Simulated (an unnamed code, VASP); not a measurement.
# Cs8Ta6O19 (I4/m) in two plane-wave programs, part 2 of 2

Wanted: the spread between two codes on one cell, functional and k mesh. Of the first pair: The structure shown is the start of the unnamed-code relaxation below; VASP solves that cell, so the two are compared at the walk's first step.

VASP 6.6.1 and the unnamed code.

So far. Step 3 (VASP: single point, PBEsol, start cell, pair 1): The run ends at a pressure of -0.72 GPa, with forces up to 0.39 eV/Å.

### 4. Comparison

Known differences besides the potentials themselves: the data sets hold 264 valence electrons in the unnamed code (on its PAW soft_1 files) and 252 in VASP; the cutoff is 420 eV in the unnamed code and 520 eV in VASP (PREC = Accurate, projectors in real space); the unnamed code makes its cores anew for this functional, VASP keeps those of its PBE data sets. Total energies have different zeros and are not compared.

Forces on 10 of the 33 atoms, those with the largest forces and the largest differences (eV/Å; atoms numbered as in POSCAR):

| atom | unnamed code x, y, z | VASP x, y, z |
| --- | --- | --- |
| Ta9 | -0.013, -0.204, 0.000 | -0.078, -0.334, 0.000 |
| Ta10 | 0.204, -0.013, 0.000 | 0.334, -0.078, 0.000 |
| Ta11 | -0.204, 0.013, 0.000 | -0.334, 0.078, 0.000 |
| Ta12 | 0.013, 0.204, 0.000 | 0.078, 0.334, 0.000 |
| Ta13 | 0.000, 0.000, 0.257 | 0.000, 0.000, 0.390 |
| Ta14 | 0.000, 0.000, -0.257 | 0.000, 0.000, -0.390 |
| O15 | -0.023, -0.007, 0.000 | 0.107, 0.210, 0.000 |
| O16 | 0.007, -0.023, 0.000 | -0.210, 0.107, 0.000 |
| O18 | 0.023, 0.007, 0.000 | -0.107, -0.210, 0.000 |
| O19 | 0.000, 0.000, -0.004 | 0.000, 0.000, -0.245 |

The forces differ by 77 meV/Å r.m.s., which is 69.5 % of the r.m.s. force of 0.111 eV/Å (both taken over all components).

### 5. The unnamed code: relaxation, PBEsol

This run makes the geometry at which the two programs are then compared. The cell compared in this pair holds 681.29 Å³, against 696.46 Å³ for the pair before.

The structure compared here is the end of the unnamed-code relaxation.

This is the run of step 2 again, met here at its other cell.

### 6. VASP: single point, PBEsol, relaxed cell, pair 2

The same cell, functional, mesh and smearing now go to VASP, with its own data sets.

INCAR reads:

```
SYSTEM = Cs8Ta6O19
PREC = Accurate
ENCUT = 600
EDIFF = 1E-06
NELM = 120
ISMEAR = -1
SIGMA = 0.01
LREAL = Auto
ALGO = Normal
GGA = PS
NBANDS = 152
LASPH = .TRUE.
LORBIT = 11
LWAVE = .FALSE.
LCHARG = .FALSE.
ISIF = 2
GGA_COMPAT = .FALSE.
EFERMI = MIDGAP
KPAR = 4
```

POSCAR reads:

```
Cs8Ta6O19
1.0
   -4.9684202877      4.9684202877      6.8997437286
    4.9684202877     -4.9684202877      6.8997437286
    4.9684202877      4.9684202877     -6.8997437286
Cs Ta O
8 6 19
Direct
    0.4350426338      0.0716998661      0.8017731205
    0.0716998661      0.2699267456      0.6366572323
    0.6332695133      0.4350426338      0.3633427677
    0.2699267456      0.6332695133      0.1982268795
    0.5649573662      0.9283001339      0.1982268795
    0.9283001339      0.7300732544      0.3633427677
    0.3667304867      0.5649573662      0.6366572323
    0.7300732544      0.3667304867      0.8017731205
    0.2118560798      0.1089412155      0.3207972953
    0.1089412155      0.7881439202      0.8970851357
    0.8910587845      0.2118560798      0.1029148643
    0.7881439202      0.8910587845      0.6792027047
    0.8314290631      0.8314290631      0.0000000000
    0.1685709369      0.1685709369      0.0000000000
    0.3665094277      0.2063828969      0.5728923246
    0.2063828969      0.6334905723      0.8398734692
    0.7936171031      0.3665094277      0.1601265308
    0.6334905723      0.7936171031      0.4271076754
    0.6994882235      0.6994882235      0.0000000000
    0.3005117765      0.3005117765      0.0000000000
    0.2631558310      0.9184000496      0.1815558806
    0.9184000496      0.7368441690      0.6552442186
    0.0815999504      0.2631558310      0.3447557814
    0.7368441690      0.0815999504      0.8184441194
    0.3155162731      0.2339381523      0.2666599422
    0.2339381523      0.9672782102      0.9184218792
    0.0488563309      0.3155162731      0.0815781208
    0.9672782102      0.0488563309      0.7333400578
    0.6844837269      0.7660618477      0.7333400578
    0.7660618477      0.0327217898      0.0815781208
    0.9511436691      0.6844837269      0.9184218792
    0.0327217898      0.9511436691      0.2666599422
    0.0000000000      0.0000000000      0.0000000000
```

KPOINTS reads:

```
Automatic mesh
0
Gamma
4 4 4
0 0 0
```

Potentials, in the order of the species: Cs_sv, Ta_pv and O (PBE family, release 64).

The run is started by

```
$ mpirun -np 4 vasp_std
```

Numbers of over 12 decimals in the logs are rounded to 6 here.

What it wrote:

```text
[banner, memory and clock lines left out]
running    4 mpi-ranks, on    1 nodes
[...]
[... a notice as in an earlier step ...]

 LDA part: xc-table for (Slater+PW92), standard interpolation
 POSCAR, INCAR and KPOINTS ok, starting setup
[...]
entering main loop
       N       E                     dE             d eps       ncg     rms          rms(c)
DAV:   1     0.232146045465E+04    0.23215E+04   -0.13810E+05  4384   0.172E+03
DAV:   2    -0.998418778808E+02   -0.24213E+04   -0.23576E+04  5288   0.391E+02
DAV:   3    -0.312900991357E+03   -0.21306E+03   -0.21187E+03  4816   0.118E+02
DAV:   4    -0.317770531853E+03   -0.48695E+01   -0.48501E+01  5208   0.187E+01
[...]
DAV:  16    -0.266998158236E+03   -0.91290E-05   -0.26843E-05  4680   0.141E-02    0.827E-03
DAV:  17    -0.266998162201E+03   -0.39651E-05   -0.82419E-06  4712   0.766E-03    0.215E-03
DAV:  18    -0.266998162664E+03   -0.46282E-06   -0.63576E-07  3296   0.241E-03
   1 F= -.26699816E+03 E0= -.26699816E+03  d E =0.000000E+00
```

From OUTCAR (step 6):

```text
  Total        2.2974988      2.2974988      2.3350098     -0.0000016      0.0000000      0.0000000
  in kB        5.4030162      5.4030162      5.4912307     -0.0000038      0.0000000      0.0000000
  external PRESSURE =       5.4324210 kB  Pullay stress =       0.0000000 kB

 POSITION                                       TOTAL-FORCE (eV/Angst)
 -----------------------------------------------------------------------------------
      2.17831      5.78879     -2.03564        -0.006692     -0.004160     -0.013559
      4.14806      2.17831     -2.03564         0.004160     -0.006692     -0.013559
      0.82037      2.79011      4.86411        -0.004160      0.006692     -0.013559
      2.79011     -0.82037      4.86411         0.006692      0.004160     -0.013559
      2.79011     -0.82037      8.93538         0.006692      0.004160      0.013559
      0.82037      2.79011      8.93538        -0.004160      0.006692      0.013559
      4.14806      2.17831      2.03564         0.004160     -0.006692      0.013559
      2.17831      5.78879      2.03564        -0.006692     -0.004160      0.013559
      1.08253      2.10518      0.00000        -0.074390     -0.132444     -0.000000
      7.83166      1.08253     -0.00000         0.132444     -0.074390      0.000000
     -2.86324      3.88589      6.89974        -0.132444      0.074390     -0.000000
      3.88589      2.86324      6.89974         0.074390      0.132444     -0.000000
      0.00000      0.00000     11.47329         0.000000      0.000000      0.135919
      0.00000      0.00000      2.32619        -0.000000      0.000000     -0.135919
[...]
-----------------------------------------------------------------------------------
    total drift:                                0.000000      0.000000     -0.000000

  FREE ENERGIE OF THE ION-ELECTRON SYSTEM (eV)
  ---------------------------------------------------
  free  energy   TOTEN  =      -266.9981626636 eV

  energy  without entropy=     -266.9981626636  energy(sigma->0) =     -266.99816266

[... 1 part as in an earlier step ...]

[... 2 further parts left out ...]
[key lines of the parts left out:]
E-fermi :   2.3802
```

The run ends at a pressure of 0.54 GPa, with forces up to 0.26 eV/Å.

### 7. Differences

What differs besides the data sets and the points named for the pairs above, as far as they apply: the data sets hold 264 valence electrons in the unnamed code (on its PAW soft_1 files) and 252 in VASP; the cutoff is 420 eV in the unnamed code and 600 eV in VASP (PREC = Accurate, projectors in real space); the unnamed code's pressure holds a Pulay correction, VASP's none. Total energies have different zeros and are not compared.

Both answers:

| quantity | unnamed code | VASP | difference |
| --- | --- | --- | --- |
| pressure (GPa) | 0.03 | 0.54 | -0.52 |
| gap on the k mesh (eV) | 3.718 | 3.696 | +0.022 |

Forces on 7 of the 33 atoms, those with the largest forces and the largest differences (eV/Å; atoms numbered as in POSCAR):

| atom | unnamed code x, y, z | VASP x, y, z |
| --- | --- | --- |
| Ta10 | 0.008, -0.007, 0.000 | 0.132, -0.074, 0.000 |
| O15 | 0.005, 0.004, 0.000 | 0.138, 0.216, 0.000 |
| O16 | -0.004, 0.005, 0.000 | -0.216, 0.138, 0.000 |
| O17 | 0.004, -0.005, 0.000 | 0.216, -0.138, 0.000 |
| O18 | -0.005, -0.004, 0.000 | -0.138, -0.216, 0.000 |
| O19 | 0.000, 0.000, -0.002 | 0.000, 0.000, -0.241 |
| O20 | 0.000, 0.000, 0.002 | 0.000, 0.000, 0.241 |

The forces differ by 77 meV/Å r.m.s., where the r.m.s. force is 0.003 eV/Å in the unnamed code and 0.078 eV/Å in VASP: the atoms lie near their places of rest in the unnamed code, so a percentage would say little (all taken over all components). A gap on the mesh is an upper bound, since the band edges may lie between its points; neither run holds spin-orbit coupling, which can move the band edges of a compound of Ta.

### 8. Summary of results

```yaml
r_m_s_force_difference_single_point_pbesol_start_cell_pair_1: 77 meV/Å
r_m_s_force_difference_single_point_pbesol_relaxed_cell_pair_2: 77 meV/Å
difference_in_pressure_single_point_pbesol_relaxed_cell_pair_2: -0.52 GPa
```

The r.m.s. force difference is 77 meV/Å (single point, PBEsol, start cell, pair 1), beyond the 12 meV/Å picked in this series as the mark of a large difference. The data sets hold unlike numbers of valence electrons (264 in the unnamed code and 252 in VASP), so part of the differences may come from the potentials. What causes the difference of the single point, PBEsol, start cell, pair 1 pair stays open here. What causes the difference of the single point, PBEsol, relaxed cell, pair 2 pair stays open here. How closely two codes agree says nothing of how well the functional describes the real material.

[Lines on the potential files, build, host, timing and source positions are cut from VASP's logs without a mark.]

[Logs are printed without paths, hosts, clocks, repeated set-up lines and the standing remarks that a program may print on its own settings, such as how far it seeks lower states.]

[Hosts, paths, dates, database ids (printed as entryN), source tags and the programs' standing remarks are cut or masked in the printed files.]

[VASP runs that did not converge can be left out without a line of their own.]
